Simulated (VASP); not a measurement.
# InAg3 (P4/mmm) in VASP: a series of runs

InAg3 is run at these levels: PBEsol; tasks: single point.

Program: VASP 6.6.1. These are calculated values, not measurements. Logs are shortened: lines on timing, memory, paths and dates and some standing lists are left out, and cuts for length are marked.

## Step 1: The cell of the first run

The structure is tetragonal, space group P4/mmm (No. 123). Conventional cell: a = 4.144 Å, b = 4.144 Å, c = 4.061 Å, α = 90.00°, β = 90.00°, γ = 90.00°. In (site symmetry 4/mmm) has 12 Ag at 2.90 to 2.93 Å within 3.8 Å. Within 3.8 Å of Ag (site symmetry mmm) lie 4 In at 2.90 Å and 8 Ag at 2.90 to 2.93 Å. Within 3.8 Å of Ag (site symmetry 4/mmm) lie 8 Ag at 2.90 Å and 4 In at 2.93 Å.

## Step 2: Single point, PBEsol (zz strain of -2 %)

INCAR

```
  ALGO = Normal
  EDIFF = 1E-7
  ENCUT = 520
  GGA = PS
  ISIF = 2
  ISMEAR = -1
  LASPH = True
  LCHARG = False
  LREAL = False
  LWAVE = False
  NBANDS = 31
  NELM = 80
  PREC = Accurate
  SIGMA = 0.05
```

KPOINTS

```
k-points
0
Gamma
  9 9 9
```

POSCAR

```
InAg3
1.0
    4.1440000000      0.0000000000      0.0000000000
    0.0000000000      4.1440000000      0.0000000000
    0.0000000000      0.0000000000      4.0611200000
In Ag
1 3
Direct
    0.0000000000      0.0000000000      0.0000000000
    0.0000000000      0.5000000000      0.5000000000
    0.5000000000      0.0000000000      0.5000000000
    0.5000000000      0.5000000000      0.0000000000
```

Potentials or basis: VASP PAW PBE potentials, release 64 (In_d, Ag).

Launch:

```
> cat potpaw_PBE.64/In_d/POTCAR potpaw_PBE.64/Ag/POTCAR > POTCAR
> mpirun -np 1 vasp_std > vasp.out
```

OUTCAR:

```text
EDIFF = 1E-7
   ENCUT = 520
   GGA = PS
   ISIF = 2
   ISMEAR = -1
   LASPH = True
   LREAL = False
   NELM = 80
   PREC = Accurate

 ion  position               nearest neighbor table
   1  0.000  0.000  0.000-   2 2.90   3 2.90   2 2.90   3 2.90   2 2.90   2 2.90   3 2.90   3 2.90
                             4 2.93   4 2.93   4 2.93   4 2.93
   2  0.000  0.500  0.500-   1 2.90   4 2.90   1 2.90   4 2.90   1 2.90   1 2.90   4 2.90   4 2.90
                             3 2.93   3 2.93   3 2.93   3 2.93
   3  0.500  0.000  0.500-   1 2.90   4 2.90   1 2.90   4 2.90   4 2.90   4 2.90   1 2.90   1 2.90
                             2 2.93   2 2.93   2 2.93   2 2.93
   4  0.500  0.500  0.000-   2 2.90   3 2.90   2 2.90   3 2.90   3 2.90   3 2.90   2 2.90   2 2.90
                             1 2.93   1 2.93   1 2.93   1 2.93

  LATTYP: Found a simple tetragonal cell.
 ALAT       =     4.1440000000
 C/A-ratio  =     0.9800000000

  Lattice vectors:

 A1 = (   4.1440000000,   0.0000000000,   0.0000000000)
 A2 = (   0.0000000000,   4.1440000000,   0.0000000000)
 A3 = (   0.0000000000,   0.0000000000,   4.0611200000)

Analysis of symmetry for initial positions (statically):
=====================================================================
 Subroutine PRICEL returns:
 Original cell was already a primitive cell.

 Routine SETGRP: Setting up the symmetry group for a
 simple tetragonal supercell.

 Subroutine GETGRP returns: Found 16 space group operations
 (whereof 16 operations were pure point group operations)
 out of a pool of 16 trial point group operations.

The static configuration has the point symmetry D_4h.

Analysis of symmetry for dynamics (positions and initial velocities):
=====================================================================
 Subroutine PRICEL returns:
 Original cell was already a primitive cell.

 Routine SETGRP: Setting up the symmetry group for a
 simple tetragonal supercell.

 Subroutine GETGRP returns: Found 16 space group operations
 (whereof 16 operations were pure point group operations)
 out of a pool of 16 trial point group operations.

The dynamic configuration has the point symmetry D_4h.

 Subroutine INISYM returns: Found 16 space group operations
 (whereof 16 operations are pure point group operations),
 and found     1 'primitive' translations

----------------------------------------------------------------------------------------

                                     Primitive cell

  volume of cell :      69.7405

  direct lattice vectors                    reciprocal lattice vectors
     4.144000000  0.000000000  0.000000000     0.241312741  0.000000000  0.000000000
     0.000000000  4.144000000  0.000000000     0.000000000  0.241312741  0.000000000
     0.000000000  0.000000000  4.061120000     0.000000000  0.000000000  0.246237491

  length of vectors
     4.144000000  4.144000000  4.061120000     0.241312741  0.241312741  0.246237491

  position of ions in fractional coordinates (direct lattice)
     0.000000000  0.000000000  0.000000000
     0.000000000  0.500000000  0.500000000
     0.500000000  0.000000000  0.500000000
     0.500000000  0.500000000  0.000000000

  ion indices of the primitive-cell ions
   primitive index   ion index
                 1           1
                 2           2
                 3           3
                 4           4

----------------------------------------------------------------------------------------

 KPOINTS: k-points

Automatic generation of k-mesh.
 Grid dimensions read from file:
 generate k-points for:    9    9    9

 Generating k-lattice:

  Cartesian coordinates                     Fractional coordinates (reciprocal lattice)
     0.026812527  0.000000000  0.000000000     0.111111111  0.000000000  0.000000000
     0.000000000  0.026812527  0.000000000     0.000000000  0.111111111  0.000000000
     0.000000000  0.000000000  0.027359721     0.000000000  0.000000000  0.111111111

  Length of vectors
     0.026812527  0.026812527  0.027359721

  Shift w.r.t. Gamma in fractional coordinates (k-lattice)
     0.000000000  0.000000000  0.000000000

 Subroutine IBZKPT returns following result:
 ===========================================

 Found     75 irreducible k-points:

 Following reciprocal coordinates:
            Coordinates               Weight
  0.000000  0.000000  0.000000      1.000000
  0.111111  0.000000  0.000000      4.000000
  0.222222  0.000000  0.000000      4.000000
  0.333333  0.000000  0.000000      4.000000
  0.444444  0.000000  0.000000      4.000000
  0.111111  0.111111  0.000000      4.000000
[... 16 lines left out ...]
  0.333333  0.111111  0.111111     16.000000
  0.444444  0.111111  0.111111     16.000000
 [... further k-points ...]
   k-points           NKPTS =     75   k-points in BZ     NKDIM =     75   number of bands    NBANDS=     31
   number of dos      NEDOS =    301   number of ions     NIONS =      4
   total plane-waves  NPLWV =  30720
   dimension x,y,z NGX =    32 NGY =   32 NGZ =   30
   dimension x,y,z NGXF=    64 NGYF=   64 NGZF=   60
   ions per type =               1   3
   NGX,Y,Z   is equivalent  to a cutoff of  12.84, 12.84, 12.28 a.u.
   NGXF,Y,Z  is equivalent  to a cutoff of  25.68, 25.68, 24.56 a.u.
 SYSTEM =  unknown system
   PREC   = accura    normal or accurate (medium, high low for compatibility)
   ISTART =      0    job   : 0-new  1-cont  2-samecut
   ICHARG =      2    charge: 1-file 2-atom 10-const
   ISPIN  =      1    spin polarized calculation?
   LNONCOLLINEAR =      F non collinear calculations
   LSORBIT =      F    spin-orbit coupling
   LASPH  =      T    aspherical Exc in radial PAW
   ENCUT  =  520.0 eV  38.22 Ry    6.18 a.u.   7.71  7.71  7.55*2*pi/ulx,y,z
   NELM   =     80;   NELMIN=  2; NELMDL= -5     # of ELM steps
   EDIFF  = 0.1E-06   stopping-criterion for ELM
   LREAL  =      F    real-space projection
   EDIFFG = 0.1E-05   stopping-criterion for IOM
   NSW    =      0    number of steps for IOM
   IBRION =     -1    ionic relax: 0-MD 1-quasi-New 2-CG
   NFREE  =      0    steps in history (QN), initial steepest desc. (CG)
   ISIF   =      2    stress and relaxation
   ISYM   =      2    0-nonsym 1-usesym 2-fastsym
   POTIM  = 0.5000    time-step for ionic-motion
   TEBEG  =    0.0;   TEEND  =   0.0 temperature during run
   PSTRESS=    0.0 pullay stress
   NELECT =      46.0000    total number of electrons
   NUPDOWN=      -1.0000    fix difference up-down
   EMIN   =  10.00;   EMAX   =-10.00  energy-range for DOS
   EFERMI =   0.00;   METHOD = LEGACY
   ISMEAR =    -1;   SIGMA  =   0.05  broadening in eV -4-tet -1-fermi 0-gaus
   EFERMI_NEDOS =   21; number of points for ismear=-14 and -15
   IALGO  =     38    algorithm
   IMIX   =      4    mixing-type and parameters
     AMIX     =   0.40;   BMIX     =  1.00
     AMIX_MAG =   1.60;   BMIX_MAG =  1.00
  volume/ion in A,a.u.               =      17.44       117.66
  Fermi-wavevector in a.u.,A,eV,Ry     =   1.425057  2.692968 27.630554  2.030788
  Thomas-Fermi vector in A             =   2.545482
   LORBIT       =      0    0 simple, 1 ext, 2 COOP (PROOUT), +10 PAW based schemes
   GGA     = PS    functional components
   LHFCALC =     F    Hartree Fock is set to
   AEXX    =    0.0000 exact exchange contribution
   IVDW    =     0    specifies the selected vdW correction
   LEPSILON=     F    determine dielectric tensor
   LRPA    =     F    only Hartree local field effects (RPA)
 non-spin polarized calculation
  energy-cutoff  :      520.00
  volume of cell :       69.74
 maximum number of plane-waves:      1892
 NGX is ok and might be reduce to    32
   NGX = 15   NGY = 15   NGZ = 15

 number of electron      45.9999996 magnetization

 Free energy of the ion-electron system (eV)
  ---------------------------------------------------
  ext. energy  EPLUGINS =         0.00000000
  ---------------------------------------------------
  free energy    TOTEN  =       -13.12098237 eV

  energy without entropy =      -13.10408031  energy(sigma->0) =      -13.11253134

 E-fermi :   9.5326     XC(G=0): -12.3551

 val. band max:        9.5164576413   @ k =   0.4444   0.3333   0.2222
 cond. band min:       9.5435176606   @ k =   0.3333   0.0000   0.4444
 fundamental gap:      0.0270600193
 Fermi energy:         9.5326352691

 k-point     1 :       0.0000    0.0000    0.0000
  band No.  band energies     occupation
      1      -5.2955      2.00000
      2      -5.2867      2.00000
      3      -5.2541      2.00000
      4      -5.2541      2.00000
      5      -5.2408      2.00000
      6      -0.1559      2.00000
[... 23 lines left out ...]
     30      17.7999      0.00000
     31      18.7991      0.00000

 k-point     2 :       0.1111    0.0000    0.0000
  band No.  band energies     occupation
      1      -5.2911      2.00000
      2      -5.2775      2.00000
      3      -5.2532      2.00000
      4      -5.2510      2.00000
      5      -5.2383      2.00000
      6      -0.0376      2.00000
[... 23 lines left out ...]
     30      17.6324      0.00000
     31      18.3362      0.00000

 k-point     3 :       0.2222    0.0000    0.0000
  band No.  band energies     occupation
      1      -5.2820      2.00000
      2      -5.2521      2.00000
      3      -5.2509      2.00000
      4      -5.2432      2.00000
      5      -5.2321      2.00000
      6       0.3101      2.00000
[... 23 lines left out ...]
     30      17.1163      0.00000
     31      17.4346      0.00000

 k-point     4 :       0.3333    0.0000    0.0000
  band No.  band energies     occupation
      1      -5.2722      2.00000
      2      -5.2482      2.00000
      3      -5.2341      2.00000
      4      -5.2250      2.00000
      5      -5.2227      2.00000
      6       0.8564      2.00000
[... 23 lines left out ...]
     30      16.5224      0.00000
     31      19.2113      0.00000

 k-point     5 :       0.4444    0.0000    0.0000
  band No.  band energies     occupation
      1      -5.2659      2.00000
      2      -5.2465      2.00000
      3      -5.2282      2.00000
      4      -5.2203      2.00000
      5      -5.2034      2.00000
      6       1.4764      2.00000
[... 23 lines left out ...]
     30      16.0657      0.00000
     31      21.2609      0.00000
[... 542 lines left out ...]
     30      16.9938      0.00000
     31      18.5501      0.00000

 k-point    22 :       0.2222    0.1111    0.1111
  band No.  band energies     occupation
      1      -5.2680      2.00000
      2      -5.2517      2.00000
      3      -5.2437      2.00000
      4      -5.2377      2.00000
      5      -5.2311      2.00000
      6       0.5349      2.00000
[... 23 lines left out ...]
     30      17.4939      0.00000
     31      18.5536      0.00000

 k-point    23 :       0.3333    0.1111    0.1111
  band No.  band energies     occupation
      1      -5.2595      2.00000
      2      -5.2460      2.00000
      3      -5.2375      2.00000
      4      -5.2279      2.00000
      5      -5.2128      2.00000
      6       1.0541      2.00000
[... 23 lines left out ...]
     30      18.0657      0.00000
     31      18.3034      0.00000

 k-point    24 :       0.4444    0.1111    0.1111
  band No.  band energies     occupation
      1      -5.2526      2.00000
      2      -5.2441      2.00000
      3      -5.2345      2.00000
      4      -5.2257      2.00000
      5      -5.1950      2.00000
      6       1.6168      2.00000
[... 23 lines left out ...]
     30      17.6692      0.00000
     31      18.8901      0.00000

 [... further k-points ...]

------------------------ aborting loop because EDIFF is reached ----------------------------------------

  FORCE on cell =-STRESS in cart. coord.  units (eV):
  Direction    XX          YY          ZZ          XY          YZ          ZX
  --------------------------------------------------------------------------------------
  -------------------------------------------------------------------------------------
  Total        0.8345126      0.8345126      0.6335526      0.0000000      0.0000000      0.0000000
  in kB       19.1715906     19.1715906     14.5548561      0.0000000      0.0000000      0.0000000
  external PRESSURE =      17.6326791 kB  Pullay stress =       0.0000000 kB

 VOLUME and BASIS-vectors are now :
 -----------------------------------------------------------------------------
  energy-cutoff  :      520.00
  volume of cell :       69.74
      direct lattice vectors                 reciprocal lattice vectors
     4.144000000  0.000000000  0.000000000     0.241312741  0.000000000  0.000000000
     0.000000000  4.144000000  0.000000000     0.000000000  0.241312741  0.000000000
     0.000000000  0.000000000  4.061120000     0.000000000  0.000000000  0.246237491

 POSITION                                       TOTAL-FORCE (eV/Angst)
 -----------------------------------------------------------------------------------
      0.00000      0.00000      0.00000         0.000000      0.000000      0.000000
      0.00000      2.07200      2.03056         0.000000      0.000000      0.000000
      2.07200      0.00000      2.03056         0.000000      0.000000      0.000000
      2.07200      2.07200      0.00000         0.000000      0.000000      0.000000
 -----------------------------------------------------------------------------------
    total drift:                                0.000000     -0.000000     -0.000000

  FREE ENERGIE OF THE ION-ELECTRON SYSTEM (eV)
  ---------------------------------------------------
  free  energy   TOTEN  =       -13.1209823687 eV

  energy  without entropy=      -13.1040803084  energy(sigma->0) =      -13.11253134
```

It took 90 s on 1 thread of Intel Xeon Platinum 8488C (Sapphire Rapids), shared host; peak memory 0.27 GiB.

What came out:

* Free energy: -13.1210 eV
* Pressure: 1.8 GPa
* Band gap on the k mesh: zero (bands 23 and 24 overlap by 4.20 eV)

Caveat: the cell differs from its parent crystal (zz strain of -2 %); the PAW data sets were made with another functional, which shifts forces and pressure a little; spin-orbit coupling is left out, which moves the levels of the heavy elements.

## Step 3: Single point, PBEsol (zz strain of -1 %)

INCAR

```
ALGO = Normal
EDIFF = 1E-6
ENCUT = 520
GGA = PS
ISIF = 2
ISMEAR = -1
LASPH = T
LCHARG = F
LREAL = F
LWAVE = F
NBANDS = 31
NELM = 100
PREC = Accurate
SIGMA = 0.05
```

KPOINTS is that of step 2.

POSCAR: that of step 2 with these lines changed.

```diff
@@ -4,3 +4,3 @@
     0.0000000000      4.1440000000      0.0000000000
-    0.0000000000      0.0000000000      4.0611200000
+    0.0000000000      0.0000000000      4.1025600000
 In Ag
```

Potentials or basis: VASP PAW PBE potentials, release 64 (In_d, Ag).

Launch:

```
> cat potpaw_PBE.64/In_d/POTCAR potpaw_PBE.64/Ag/POTCAR > POTCAR
> mpirun -np 1 vasp_std > vasp.out
```

Wall time 66 s (1 thread of Intel Xeon Platinum 8488C (Sapphire Rapids), shared host); peak memory 0.27 GiB.

It converged, with:

```
Free energy            : -13.1256 eV
Pressure               : 0.7 GPa
Band gap on the k mesh : zero (bands 23 and 24 overlap by 4.17 eV)
```

Stress tensor (GPa, compression positive):
```
0.75 0.00 0.00
0.00 0.75 0.00
0.00 0.00 0.48
```

Levels at points of the mesh, in eV from the Fermi level:
| k point | band 20 | band 21 | band 22 | band 23 | band 24 | band 25 | band 26 | band 27 |
| --- | --- | --- | --- | --- | --- | --- | --- | --- |
| (0.00, 0.00, 0.00) | -3.33 | -3.33 | -0.41 | -0.41 | -0.25 | 3.07 | 4.68 | 4.85 |

Caveat: the cell differs from its parent crystal (zz strain of -1 %); the PAW data sets were made with another functional, which shifts forces and pressure a little; spin-orbit coupling is left out, which moves the levels of the heavy elements.

[end of part 1 of 2]

The gap in the log of VASP goes by the Fermi energy; the results here count the filled bands.